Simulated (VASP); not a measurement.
# SbAs (R-3m) in VASP: notebook

The runs below take SbAs through electric field gradients, with PBEsol.

Program: VASP 6.6.1. These are calculated values, not measurements. Logs are shortened: lines on timing, memory, paths and dates and some standing lists are left out, and cuts for length are marked.

**1. The cell of the first run**

Symmetry: R-3m, No. 166, trigonal system. The conventional cell has a = 4.052 Å, b = 4.052 Å, c = 10.909 Å, α = 90.00°, β = 90.00°, γ = 120.00°. Sb (site symmetry -3m) has 6 As at 2.96 Å and 6 Sb at 4.05 Å within 4.1 Å. As (site symmetry -3m) has 6 Sb at 2.96 Å and 6 As at 4.05 Å within 4.1 Å.

**2. Electric field gradients, PBEsol (25.85 Å³/atom)**

INCAR

```
SYSTEM = SbAs
PREC = Accurate
ENCUT = 520
EDIFF = 1E-8
ISMEAR = -1
SIGMA = 0.05
LREAL = .False.
LASPH = .True.
NELM = 80
ALGO = Normal
ISIF = 2
LWAVE = .False.
LCHARG = .False.
GGA = PS
LEFG = .True.
NBANDS = 12
```

KPOINTS

```
Automatic mesh
0
Gamma
  11 11 11
  0 0 0
```

POSCAR

```
SbAs
1.0
    2.0260787116      1.1697570895      3.6362534124
   -2.0260787116      1.1697570895      3.6362534124
    0.0000000000     -2.3395141792      3.6362534124
Sb As
1 1
Direct
    0.5000000000      0.5000000000      0.5000000000
    0.0000000000      0.0000000000      0.0000000000
```

Potentials or basis: VASP PAW PBE potentials, release 64 (Sb, As).

Run with:

```console
cat potpaw_PBE.64/Sb/POTCAR potpaw_PBE.64/As/POTCAR > POTCAR
mpirun -np 1 vasp_std > vasp.out
```

OUTCAR:

```text
SYSTEM = SbAs
   PREC = Accurate
   ENCUT = 520
   EDIFF = 1E-8
   ISMEAR = -1
   LREAL = .False.
   LASPH = .True.
   NELM = 80
   ISIF = 2
   GGA = PS

 ion  position               nearest neighbor table
   1  0.500  0.500  0.500-   2 2.96   2 2.96   2 2.96   2 2.96   2 2.96   2 2.96
   2  0.000  0.000  0.000-   1 2.96   1 2.96   1 2.96   1 2.96   1 2.96   1 2.96

  LATTYP: Found a trigonal (rhomboedric) cell.
 ALAT       =     4.3238484563
 COS(alpha) =     0.5608613182

  Lattice vectors:

 A1 = (   2.0260787116,   1.1697570895,   3.6362534124)
 A2 = (  -2.0260787116,   1.1697570895,   3.6362534124)
 A3 = (   0.0000000000,  -2.3395141792,   3.6362534124)

Analysis of symmetry for initial positions (statically):
=====================================================================
 Subroutine PRICEL returns:
 Original cell was already a primitive cell.

 Routine SETGRP: Setting up the symmetry group for a
 trigonal (rhombohedral) supercell.

 Subroutine GETGRP returns: Found 12 space group operations
 (whereof 12 operations were pure point group operations)
 out of a pool of 12 trial point group operations.

The static configuration has the point symmetry D_3d.

Analysis of symmetry for dynamics (positions and initial velocities):
=====================================================================
 Subroutine PRICEL returns:
 Original cell was already a primitive cell.

 Routine SETGRP: Setting up the symmetry group for a
 trigonal (rhombohedral) supercell.

 Subroutine GETGRP returns: Found 12 space group operations
 (whereof 12 operations were pure point group operations)
 out of a pool of 12 trial point group operations.

The dynamic configuration has the point symmetry D_3d.

 Subroutine INISYM returns: Found 12 space group operations
 (whereof 12 operations are pure point group operations),
 and found     1 'primitive' translations

----------------------------------------------------------------------------------------

                                     Primitive cell

  volume of cell :      51.7080

  direct lattice vectors                    reciprocal lattice vectors
     2.026078712  1.169757090  3.636253412     0.246782120  0.142479723  0.091669445
[... 134 lines left out ...]

 val. band max:        5.9709424870   @ k =  -0.4545   0.4545   0.3636
 cond. band min:       6.0064037497   @ k =  -0.4545   0.2727   0.1818
 fundamental gap:      0.0354612628
 Fermi energy:         5.9883064510

 k-point     1 :       0.0000    0.0000    0.0000
  band No.  band energies     occupation
      1      -7.1987      2.00000
      2       0.7313      2.00000
      3       3.6222      2.00000
      4       4.7810      2.00000
      5       4.7810      2.00000
      6       9.4936      0.00000
      7       9.4936      0.00000
      8       9.9246      0.00000
      9      10.7466      0.00000
     10      11.8676      0.00000
     11      11.8676      0.00000
     12      13.7263      0.00000
[... 331 lines left out ...]
 k-point    24 :      -0.1818    0.1818    0.0000
  band No.  band energies     occupation
      1      -6.1757      2.00000
      2      -1.4842      2.00000
      3       2.8923      2.00000
      4       5.1387      2.00000
      5       5.9411      1.43985
      6       6.0973      0.20307
      7       6.1162      0.14390
      8      10.3208      0.00000
      9      11.5225      0.00000
     10      12.2414      0.00000
     11      14.9897      0.00000
     12      15.7067      0.00000

 [... further k-points ...]

------------------------ aborting loop because EDIFF is reached ----------------------------------------

  FORCE on cell =-STRESS in cart. coord.  units (eV):
  Direction    XX          YY          ZZ          XY          YZ          ZX
  --------------------------------------------------------------------------------------
  -------------------------------------------------------------------------------------
  Total       -1.2046843     -1.2046843     -2.4920852      0.0000000      0.0000000      0.0000000
  in kB      -37.3272892    -37.3272892    -77.2175610      0.0000000      0.0000000      0.0000000
  external PRESSURE =     -50.6240465 kB  Pullay stress =       0.0000000 kB

 VOLUME and BASIS-vectors are now :
 -----------------------------------------------------------------------------
  energy-cutoff  :      520.00
  volume of cell :       51.71
      direct lattice vectors                 reciprocal lattice vectors
     2.026078712  1.169757090  3.636253412     0.246782120  0.142479723  0.091669445
    -2.026078712  1.169757090  3.636253412    -0.246782120  0.142479723  0.091669445
     0.000000000 -2.339514179  3.636253412     0.000000000 -0.284959447  0.091669445

 POSITION                                       TOTAL-FORCE (eV/Angst)
 -----------------------------------------------------------------------------------
      0.00000     -0.00000      5.45438        -0.000000     -0.000000      0.000000
      0.00000      0.00000      0.00000         0.000000      0.000000     -0.000000
 -----------------------------------------------------------------------------------
    total drift:                               -0.000000     -0.000000     -0.000000

  FREE ENERGIE OF THE ION-ELECTRON SYSTEM (eV)
  ---------------------------------------------------
  free  energy   TOTEN  =        -9.5225716991 eV

  energy  without entropy=       -9.5146229679  energy(sigma->0) =       -9.51859733

 Electric field gradients (V/A^2)
---------------------------------------------------------------------
 ion       V_xx      V_yy      V_zz      V_xy      V_xz      V_yz
---------------------------------------------------------------------
   1     -12.491   -12.491    24.982     0.000     0.000     0.000
   2     -19.430   -19.430    38.860     0.000    -0.000     0.000
---------------------------------------------------------------------

 Electric field gradients after diagonalization (V/A^2)
 (convention: |V_zz| > |V_xx| > |V_yy|)
----------------------------------------------------------------------
 ion       V_xx      V_yy      V_zz     asymmetry (V_yy - V_xx)/ V_zz
----------------------------------------------------------------------
   1     -12.491   -12.491    24.982       0.000
   2     -19.430   -19.430    38.860       0.000
----------------------------------------------------------------------

           NMR quadrupolar parameters

 Cq : quadrupolar parameter    Cq=e*Q*V_zz/h
 eta: asymmetry parameters     (V_yy - V_xx)/ V_zz
 Q  : nuclear electric quadrupole moment in mb (millibarn)
----------------------------------------------------------------------
 ion       Cq(MHz)       eta       Q (mb)
----------------------------------------------------------------------
   1       0.060       0.000       1.000
   2       0.094       0.000       1.000
----------------------------------------------------------------------
```

stdout:

```text
POSCAR found type information on POSCAR SbAs
 POSCAR found :  2 types and       2 ions
 scaLAPACK will be used
 -----------------------------------------------------------------------------
|                                                                             |
|                                                                             |
|     You enforced a specific xc type in the INCAR file but a different       |
|     I HOPE YOU KNOW WHAT YOU ARE DOING!                                     |
|                                                                             |
 -----------------------------------------------------------------------------

 LDA part: xc-table for (Slater+PW92), standard interpolation
 POSCAR, INCAR and KPOINTS ok, starting setup
 FFT: planning ... GRIDC
 FFT: planning ... GRID_SOFT
 FFT: planning ... GRID
 WAVECAR not read
 entering main loop
ion   1

ion   2
```

It took 29 s on 1 thread of Intel Xeon 6975P-C (Granite Rapids), shared host; peak memory 0.25 GiB.

Results:

```
Free energy                             : -9.5226 eV
Pressure                                : -5.1 GPa
Band gap on the k mesh                  : zero (bands 5 and 6 overlap by 0.87 eV)
Largest electric field gradient by atom : Sb +25.0; As +38.9 V/Å²
```

Stress tensor (GPa, compression positive):
```
-3.73  0.00  0.00
 0.00 -3.73  0.00
 0.00  0.00 -7.72
```

Levels at points of the mesh, in eV from the Fermi level:
```csv
k point,band 2,band 3,band 4,band 5,band 6,band 7,band 8,band 9
"(0.00, 0.00, 0.00)",-5.26,-2.37,-1.21,-1.21,3.51,3.51,3.94,4.76
```

Electric field gradients, principal values (V/Å²):
```tsv
atom	least	middle	greatest (by size)
1 Sb	-12.491	-12.491	24.982
2 As	-19.430	-19.430	38.860
```

Caveat: the cell stands under tension; without QUAD_EFG the Cq values of the log hold for a quadrupole moment of 1 mb, not for the nuclei; the PAW data sets were made with another functional, which shifts forces and pressure a little; spin-orbit coupling is left out, which moves the levels of the heavy elements.

**3. Electric field gradients, PBEsol (26.87 Å³/atom)**

This run uses another cell than the first one, of 26.87 Å³/atom.

INCAR

```
PREC = Accurate
ENCUT = 520
EDIFF = 1E-8
ISMEAR = -1
SIGMA = 0.05
LREAL = F
LASPH = T
NELM = 80
ALGO = Normal
ISIF = 2
LWAVE = F
LCHARG = F
GGA = PS
LEFG = T
NBANDS = 12
```

KPOINTS

```
Automatic mesh
0
Gamma
  11 11 11
```

POSCAR

```
SbAs
1.0
    2.0522245465      1.1848523943      3.6831779868
   -2.0522245465      1.1848523943      3.6831779868
    0.0000000000     -2.3697047888      3.6831779868
Sb As
1 1
Direct
    0.5000000000      0.5000000000      0.5000000000
    0.0000000000      0.0000000000      0.0000000000
```

Potentials or basis: VASP PAW PBE potentials, release 64 (Sb, As).

Run with:

```console
cat potpaw_PBE.64/Sb/POTCAR potpaw_PBE.64/As/POTCAR > POTCAR
mpirun -np 1 vasp_std > vasp.out
```

OUTCAR:

```text
PREC = Accurate
   ENCUT = 520
   EDIFF = 1E-8
   ISMEAR = -1
   LREAL = F
   LASPH = T
   NELM = 80
   ISIF = 2
   GGA = PS

 ion  position               nearest neighbor table
   1  0.500  0.500  0.500-   2 3.00   2 3.00   2 3.00   2 3.00   2 3.00   2 3.00
   2  0.000  0.000  0.000-   1 3.00   1 3.00   1 3.00   1 3.00   1 3.00   1 3.00

  LATTYP: Found a trigonal (rhomboedric) cell.
 ALAT       =     4.3796462035
 COS(alpha) =     0.5608613182

  Lattice vectors:

 A1 = (   2.0522245465,   1.1848523943,   3.6831779868)
[... 574 lines left out ...]
  free  energy   TOTEN  =        -9.4465510769 eV

  energy  without entropy=       -9.4386303187  energy(sigma->0) =       -9.44259070

 Electric field gradients (V/A^2)
---------------------------------------------------------------------
 ion       V_xx      V_yy      V_zz      V_xy      V_xz      V_yz
---------------------------------------------------------------------
   1     -12.443   -12.443    24.886    -0.000     0.000     0.000
   2     -19.402   -19.402    38.804     0.000    -0.000     0.000
---------------------------------------------------------------------

 Electric field gradients after diagonalization (V/A^2)
 (convention: |V_zz| > |V_xx| > |V_yy|)
----------------------------------------------------------------------
 ion       V_xx      V_yy      V_zz     asymmetry (V_yy - V_xx)/ V_zz
----------------------------------------------------------------------
   1     -12.443   -12.443    24.886       0.000
   2     -19.402   -19.402    38.804       0.000
----------------------------------------------------------------------

           NMR quadrupolar parameters

 Cq : quadrupolar parameter    Cq=e*Q*V_zz/h
 eta: asymmetry parameters     (V_yy - V_xx)/ V_zz
 Q  : nuclear electric quadrupole moment in mb (millibarn)
----------------------------------------------------------------------
 ion       Cq(MHz)       eta       Q (mb)
----------------------------------------------------------------------
   1       0.060       0.000       1.000
   2       0.094       0.000       1.000
----------------------------------------------------------------------
```

stdout:

```text
POSCAR found type information on POSCAR SbAs
 POSCAR found :  2 types and       2 ions
 scaLAPACK will be used
 -----------------------------------------------------------------------------
|                                                                             |
|                                                                             |
|     You enforced a specific xc type in the INCAR file but a different       |
|     I HOPE YOU KNOW WHAT YOU ARE DOING!                                     |
|                                                                             |
 -----------------------------------------------------------------------------

 LDA part: xc-table for (Slater+PW92), standard interpolation
 POSCAR, INCAR and KPOINTS ok, starting setup
 FFT: planning ... GRIDC
 FFT: planning ... GRID_SOFT
 FFT: planning ... GRID
 WAVECAR not read
 entering main loop
ion   1

ion   2
```

It took 46 s on 1 thread of Intel Xeon 6975P-C (Granite Rapids), shared host; peak memory 0.27 GiB.

Results:

| Quantity | Value |
| --- | --- |
| Free energy | -9.4466 eV |
| Pressure | -6.9 GPa |
| Band gap on the k mesh | zero (bands 5 and 6 overlap by 0.74 eV) |
| Largest electric field gradient by atom | Sb +24.9; As +38.8 V/Å² |

Stress tensor (GPa, compression positive):
```
-5.54  0.00  0.00
 0.00 -5.54  0.00
 0.00  0.00 -9.58
```

Electric field gradients, principal values (V/Å²):
```tsv
atom	least	middle	greatest (by size)
1 Sb	-12.443	-12.443	24.886
2 As	-19.402	-19.402	38.804
```

Caveat: the cell stands under tension; without QUAD_EFG the Cq values of the log hold for a quadrupole moment of 1 mb, not for the nuclei; the PAW data sets were made with another functional, which shifts forces and pressure a little; spin-orbit coupling is left out, which moves the levels of the heavy elements.

The gap in the log of VASP goes by the Fermi energy; the results here count the filled bands.